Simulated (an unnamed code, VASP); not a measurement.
**BaF2 (Frankdicksonite): VASP beside the unnamed code**

One calculation is typed for both programs; each brings its own data sets. How far apart do they land? The cell is taken from a series of runs on this material, whose earlier steps may have relaxed, scaled, displaced or heated it; both programs get it as it stands.

Calculated with the unnamed code; plane waves, with VASP 6.6.1 beside it; PBE.

## (1) Starting point

The structure is cubic, space group Fm-3m (No. 225). Conventional cell: a = 6.246 Å, b = 6.246 Å, c = 6.246 Å, α = 90.00°, β = 90.00°, γ = 90.00°. Ba has 8 F at 2.70 Å nearest. Nearest to F lie 4 Ba at 2.70 Å. Farther neighbours and most contacts between anions are not listed.

Structure file:

```cif
data_structure
_symmetry_space_group_name_H-M 'Fm-3m'
_symmetry_Int_Tables_number 225
_cell_length_a 6.2464
_cell_length_b 6.2464
_cell_length_c 6.2464
_cell_angle_alpha 90.000
_cell_angle_beta 90.000
_cell_angle_gamma 90.000
_cell_volume 243.72
loop_
_atom_site_label
_atom_site_type_symbol
_atom_site_symmetry_multiplicity
_atom_site_Wyckoff_symbol
_atom_site_fract_x
_atom_site_fract_y
_atom_site_fract_z
_atom_site_occupancy
Ba1 Ba 4 a 0.00000 0.00000 0.00000 1
F1 F 8 c 0.25000 0.75000 0.75000 1
```

## (2) VASP: zone-centre phonons, PBE

Second derivatives magnify differences that forces hide, and they need a tight electronic threshold.

Lines of VASP's logs that name or quote its potential files are left out.

INCAR reads:

```
SYSTEM = BaF2
PREC = Accurate
ENCUT = 600
EDIFF = 1E-08
NELM = 120
ISMEAR = 0
SIGMA = 0.01
LREAL = .FALSE.
ALGO = Normal
GGA = PE
NBANDS = 18
LORBIT = 11
LWAVE = .FALSE.
LCHARG = .FALSE.
ISIF = 2
IBRION = 8
LEPSILON = .TRUE.
LASPH = .TRUE.
GGA_COMPAT = .FALSE.
EFERMI = MIDGAP
KPAR = 2
```

POSCAR reads:

```
BaF2
1.0
    0.0000000000      3.1231927543      3.1231927543
    3.1231927543      0.0000000000      3.1231927543
    3.1231927543      3.1231927543      0.0000000000
Ba F
1 2
Direct
    0.0000000000      0.0000000000      0.0000000000
    0.2500000000      0.2500000000      0.2500000000
    0.7500000000      0.7500000000      0.7500000000
```

KPOINTS reads:

```
Automatic mesh
0
Gamma
6 6 6
0 0 0
```

The projector-augmented-wave data sets are Ba_sv and F (PBE family, release 64).

Launch:

```
$ mpirun -np 2 vasp_std
```

Numbers of over 12 decimals in the logs are rounded to 6 here.

The log of the run:

```text
[banner, memory and clock lines left out]
running    2 mpi-ranks, on    1 nodes
 distrk:  each k-point on    1 cores,    2 groups
 distr:  one band on    1 cores,    1 groups

 POSCAR found type information on POSCAR BaF
 POSCAR found :  2 types and       3 ions
 LDA part: xc-table for (Slater+PW92), standard interpolation
 POSCAR, INCAR and KPOINTS ok, starting setup
 FFT: planning ... GRIDC
 FFT: planning ... GRID_SOFT
 FFT: planning ... GRID
 WAVECAR not read
 entering main loop
       N       E                     dE             d eps       ncg     rms          rms(c)
DAV:   1     0.164068058797E+03    0.16407E+03   -0.14226E+04   576   0.140E+03
DAV:   2    -0.110045865807E+02   -0.17507E+03   -0.17046E+03   744   0.284E+02
DAV:   3    -0.187834203035E+02   -0.77788E+01   -0.77581E+01   726   0.630E+01
DAV:   4    -0.189030147627E+02   -0.11959E+00   -0.11953E+00   794   0.712E+00
DAV:   5    -0.189055310068E+02   -0.25162E-02   -0.25158E-02   674   0.741E-01    0.847E+00
DAV:   6    -0.171076344868E+02    0.17979E+01   -0.82525E+00   604   0.222E+01    0.414E+00
DAV:   7    -0.171005060133E+02    0.71285E-02   -0.30781E-01   628   0.441E+00    0.212E+00
DAV:   8    -0.171180707570E+02   -0.17565E-01   -0.65085E-02   644   0.283E+00    0.290E-01
DAV:   9    -0.171252677957E+02   -0.71970E-02   -0.11736E-02   686   0.773E-01    0.139E-01
DAV:  10    -0.171283490670E+02   -0.30813E-02   -0.35393E-03   598   0.412E-01    0.430E-02
DAV:  11    -0.171283398602E+02    0.92067E-05   -0.28272E-04   746   0.131E-01    0.222E-02
DAV:  12    -0.171283576160E+02   -0.17756E-04   -0.64527E-05   602   0.572E-02    0.271E-03
DAV:  13    -0.171283580165E+02   -0.40051E-06   -0.11006E-06   734   0.812E-03    0.168E-03
DAV:  14    -0.171283586160E+02   -0.59945E-06   -0.24804E-07   602   0.389E-03    0.501E-04
DAV:  15    -0.171283585900E+02    0.25993E-07   -0.10539E-08   722   0.836E-04    0.302E-04
DAV:  16    -0.171283585828E+02    0.71643E-08   -0.17507E-09   450   0.387E-04
   1 F= -.17128359E+02 E0= -.17128359E+02  d E =0.000000E+00
 Linear response reoptimize wavefunctions to high precision
DAV:   1    -0.171283585832E+02   -0.33265E-09   -0.26183E-10   458   0.138E-04
DAV:   2    -0.171283585832E+02   -0.62755E-10   -0.18002E-11   316   0.305E-05
 Linear response G [H, r] |phi>, progress :
  Direction:   1
       N       E                     dE             d eps       ncg     rms
RMM:   1    -0.847016296703E+02   -0.84702E+02    0.33532E+02  1219   0.977E+01
RMM:   2    -0.858970356434E+02   -0.11954E+01   -0.77188E+00  1009   0.151E+01
RMM:   3    -0.862515600650E+02   -0.35452E+00   -0.11197E+00  1190   0.390E+00
RMM:   4    -0.863026778089E+02   -0.51118E-01   -0.89794E-02  1223   0.104E+00
RMM:   5    -0.863078168699E+02   -0.51391E-02   -0.11262E-02  1254   0.336E-01
RMM:   6    -0.863084477983E+02   -0.63093E-03   -0.11373E-03  1218   0.113E-01
RMM:   7    -0.863085299658E+02   -0.82168E-04    0.16563E-03  1205   0.410E-02
RMM:   8    -0.863085388718E+02   -0.89060E-05   -0.59650E-04  1179   0.134E-02
RMM:   9    -0.863085416559E+02   -0.27841E-05    0.47783E-04  1178   0.508E-03
RMM:  10    -0.863085418880E+02   -0.23212E-06    0.93377E-04  1123   0.263E-03
RMM:  11    -0.863085420417E+02   -0.15364E-06    0.70757E-04  1077   0.196E-03
RMM:  12    -0.863085417870E+02    0.25469E-06    0.86928E-04  1003   0.175E-03
RMM:  13    -0.863085413460E+02    0.44093E-06    0.68818E-04   844   0.169E-03
RMM:  14    -0.863085413831E+02   -0.37015E-07    0.94004E-04   704   0.167E-03
RMM:  15    -0.863085413418E+02    0.41279E-07    0.83179E-04   656   0.167E-03
 Linear response G [H, r] |phi>, progress :
  Direction:   2
       N       E                     dE             d eps       ncg     rms
RMM:   1    -0.838199936340E+02   -0.83820E+02    0.34694E+02  1213   0.977E+01
RMM:   2    -0.854835075060E+02   -0.16635E+01   -0.82305E+00  1005   0.152E+01
RMM:   3    -0.858479989976E+02   -0.36449E+00   -0.10498E+00  1187   0.372E+00
RMM:   4    -0.858956141721E+02   -0.47615E-01   -0.92020E-02  1208   0.999E-01
RMM:   5    -0.859007390464E+02   -0.51249E-02   -0.10880E-02  1258   0.324E-01
RMM:   6    -0.859013625705E+02   -0.62352E-03   -0.13886E-03  1223   0.110E-01
RMM:   7    -0.859014521774E+02   -0.89607E-04    0.50911E-03  1222   0.405E-02
RMM:   8    -0.859014599229E+02   -0.77455E-05   -0.45774E-04  1164   0.132E-02
RMM:   9    -0.859014617221E+02   -0.17992E-05   -0.26633E-04  1189   0.533E-03
RMM:  10    -0.859014621951E+02   -0.47297E-06    0.35371E-04  1122   0.271E-03
RMM:  11    -0.859014622755E+02   -0.80374E-07    0.42885E-04  1088   0.192E-03
RMM:  12    -0.859014624193E+02   -0.14385E-06    0.47145E-04   994   0.168E-03
RMM:  13    -0.859014627376E+02   -0.31832E-06    0.45731E-04   821   0.160E-03
RMM:  14    -0.859014626692E+02    0.68494E-07    0.47379E-04   688   0.158E-03
RMM:  15    -0.859014626685E+02    0.63841E-09    0.47336E-04   653   0.158E-03
 Linear response G [H, r] |phi>, progress :
  Direction:   3
[...]
change of polarisation eV/A/(eV/A) component  1 :     0.493    -0.009    -0.007
 dielectric tensor                  component  1 :     2.463    -0.027    -0.021
 Linear response to external field (no local field effect), progress :
  Direction:   2
       N       E                     dE             d eps       ncg     rms          rms(c)
[...]
RMM:  10    -0.245606574458E+00    0.12676E-05   -0.40163E-07  2177   0.534E-04    0.775E-05
RMM:  11    -0.245607761906E+00   -0.11874E-05   -0.40222E-08  2048   0.181E-04    0.167E-05
RMM:  12    -0.245607948229E+00   -0.18632E-06   -0.97935E-08  1459   0.687E-05    0.743E-06
 change of polarisation eV/A/(eV/A) component  1 :     0.449    -0.005    -0.002
 dielectric tensor                  component  1 :     2.332    -0.015    -0.006
 Linear response to external field, progress :
  Direction:   2
       N       E                     dE             d eps       ncg     rms          rms(c)
RMM:   1    -0.245366115180E+00   -0.24537E+00   -0.59064E-01  2251   0.264E+00
RMM:   2    -0.248808832420E+00   -0.34427E-02   -0.30261E-02  2035   0.537E-01    0.806E-01
RMM:   3    -0.232368414691E+00    0.16440E-01   -0.15373E-02  1838   0.708E-01    0.433E-01
RMM:   4    -0.238686952652E+00   -0.63185E-02   -0.10408E-02  1815   0.643E-01    0.143E-01
RMM:   5    -0.244788126195E+00   -0.61012E-02   -0.84333E-04  1964   0.218E-01    0.172E-02
RMM:   6    -0.245461092776E+00   -0.67297E-03   -0.10342E-04  2112   0.445E-02    0.635E-03
RMM:   7    -0.245612495410E+00   -0.15140E-03   -0.86334E-06  2141   0.149E-02    0.216E-03
RMM:   8    -0.245598240099E+00    0.14255E-04   -0.20419E-06  2195   0.471E-03    0.665E-04
RMM:   9    -0.245607844536E+00   -0.96044E-05   -0.96186E-07  2287   0.165E-03    0.246E-04
RMM:  10    -0.245606634501E+00    0.12100E-05   -0.16229E-06  2197   0.545E-04    0.770E-05
RMM:  11    -0.245607945525E+00   -0.13110E-05    0.13166E-07  2085   0.187E-04    0.143E-05
RMM:  12    -0.245608115168E+00   -0.16964E-06    0.16612E-08  1516   0.731E-05    0.386E-06
 change of polarisation eV/A/(eV/A) component  2 :    -0.002     0.449     0.001
 dielectric tensor                  component  2 :    -0.006     2.332     0.003
 Linear response to external field, progress :
  Direction:   3
       N       E                     dE             d eps       ncg     rms          rms(c)
RMM:   1    -0.245372177689E+00   -0.24537E+00   -0.59070E-01  2251   0.264E+00
RMM:   2    -0.248808694585E+00   -0.34365E-02   -0.30269E-02  2026   0.536E-01    0.806E-01
RMM:   3    -0.232369039242E+00    0.16440E-01   -0.15367E-02  1825   0.707E-01    0.433E-01
RMM:   4    -0.238687194523E+00   -0.63182E-02   -0.10408E-02  1811   0.643E-01    0.143E-01
RMM:   5    -0.244787865360E+00   -0.61007E-02   -0.84263E-04  1957   0.218E-01    0.172E-02
RMM:   6    -0.245461383599E+00   -0.67352E-03   -0.10339E-04  2102   0.445E-02    0.635E-03
RMM:   7    -0.245612682294E+00   -0.15130E-03   -0.84912E-06  2143   0.148E-02    0.216E-03
RMM:   8    -0.245598296291E+00    0.14386E-04   -0.75668E-06  2192   0.468E-03    0.670E-04
RMM:   9    -0.245607921950E+00   -0.96257E-05    0.46875E-07  2280   0.164E-03    0.240E-04
RMM:  10    -0.245606650990E+00    0.12710E-05   -0.16951E-06  2187   0.537E-04    0.787E-05
RMM:  11    -0.245607911414E+00   -0.12604E-05   -0.52900E-07  2081   0.186E-04    0.154E-05
RMM:  12    -0.245608077273E+00   -0.16586E-06   -0.10107E-07  1460   0.692E-05    0.682E-06
 change of polarisation eV/A/(eV/A) component  3 :     0.003    -0.001     0.449
 dielectric tensor                  component  3 :     0.010    -0.002     2.332
 Linear response DOF=           2
 Linear response progress:
  Degree of freedom:   1/  2
       N       E                     dE             d eps       ncg     rms          rms(c)
RMM:   1    -0.191317986477E+00   -0.19132E+00    0.11249E-01  2143   0.201E+00
RMM:   2    -0.198962626273E+00   -0.76446E-02   -0.25163E-02  1796   0.469E-01    0.893E-02
RMM:   3    -0.199770041323E+00   -0.80742E-03   -0.13060E-03  2127   0.129E-01    0.621E-02
RMM:   4    -0.200427659690E+00   -0.65762E-03   -0.14987E-04  1947   0.831E-02    0.981E-03
RMM:   5    -0.200524522077E+00   -0.96862E-04   -0.14798E-05  2147   0.149E-02    0.634E-03
RMM:   6    -0.200633935001E+00   -0.10941E-03   -0.16045E-06  2044   0.903E-03    0.113E-03
RMM:   7    -0.200648147189E+00   -0.14212E-04   -0.16786E-07  2167   0.262E-03    0.316E-04
RMM:   8    -0.200642889256E+00    0.52579E-05   -0.34237E-07  2233   0.764E-04    0.809E-05
RMM:   9    -0.200644477393E+00   -0.15881E-05    0.12413E-07  2260   0.235E-04    0.384E-05
RMM:  10    -0.200645057104E+00   -0.57971E-06   -0.12489E-07  2283   0.846E-05    0.900E-06
RMM:  11    -0.200645129946E+00   -0.72843E-07    0.11764E-07  2370   0.288E-05    0.300E-06
RMM:  12    -0.200645151566E+00   -0.21620E-07    0.81726E-08  2189   0.149E-05    0.925E-07
RMM:  13    -0.200645150169E+00    0.13973E-08    0.21795E-08  1970   0.939E-06    0.312E-07
 first order change of Fermi-energy  -0.19290E-04
 force on displaced ion       1 direction 1 :  -3.482   0.000   0.000
 Born effective charge ion    1 direction 1 :   2.566   0.000   0.000
 Linear response progress:
  Degree of freedom:   2/  2
       N       E                     dE             d eps       ncg     rms          rms(c)
RMM:   1    -0.538825750377E+00   -0.53883E+00    0.63197E-01  3147   0.456E+00
RMM:   2    -0.536894146046E+00    0.19316E-02   -0.68381E-03  2557   0.571E-01    0.851E-02
RMM:   3    -0.538317048216E+00   -0.14229E-02   -0.89971E-04  2950   0.158E-01    0.472E-02
RMM:   4    -0.540166553018E+00   -0.18495E-02   -0.37916E-04  2660   0.119E-01    0.106E-02
RMM:   5    -0.540196455144E+00   -0.29902E-04   -0.10788E-04  3471   0.318E-02    0.441E-03
RMM:   6    -0.540159141556E+00    0.37314E-04   -0.61936E-06  3389   0.104E-02    0.118E-03
RMM:   7    -0.540164084459E+00   -0.49429E-05   -0.86253E-07  3566   0.384E-03    0.526E-04
RMM:   8    -0.540155097183E+00    0.89873E-05    0.94436E-09  3664   0.136E-03    0.133E-04
RMM:   9    -0.540155875381E+00   -0.77820E-06    0.42461E-07  3800   0.567E-04    0.545E-05
RMM:  10    -0.540156071559E+00   -0.19618E-06   -0.32735E-07  3964   0.168E-04    0.197E-05
RMM:  11    -0.540156088798E+00   -0.17239E-07   -0.88132E-08  4001   0.595E-05    0.101E-05
RMM:  12    -0.540156106391E+00   -0.17593E-07   -0.45578E-08  3584   0.335E-05    0.202E-06
RMM:  13    -0.540156072269E+00    0.34122E-07    0.69080E-09  3924   0.186E-05    0.105E-06
RMM:  14    -0.540156072463E+00   -0.19334E-09    0.84780E-09  3404   0.139E-05    0.285E-07
 first order change of Fermi-energy  -0.20289E-04
 force on displaced ion       2 direction 1 :  -2.960  -0.000  -0.000
 Born effective charge ion    2 direction 1 :  -1.283   0.000   0.000
 Born effective charges drift removed
 Linear response finished
```

Hardware: 2 MPI ranks of AMD EPYC 9R45 (Zen 5), shared host.

(Part 1 of 2 ends here.)

[Lines on the potential files, build, host, timing and source positions are cut from VASP's logs without a mark.]

[Logs are printed without paths, hosts, clocks, repeated set-up lines and the standing remarks that a program may print on its own settings, such as how far it seeks lower states.]

[Hosts, paths, dates, database ids (printed as entryN), source tags and the programs' standing remarks are cut or masked in the printed files.]

[VASP runs that did not converge can be left out without a line of their own.]
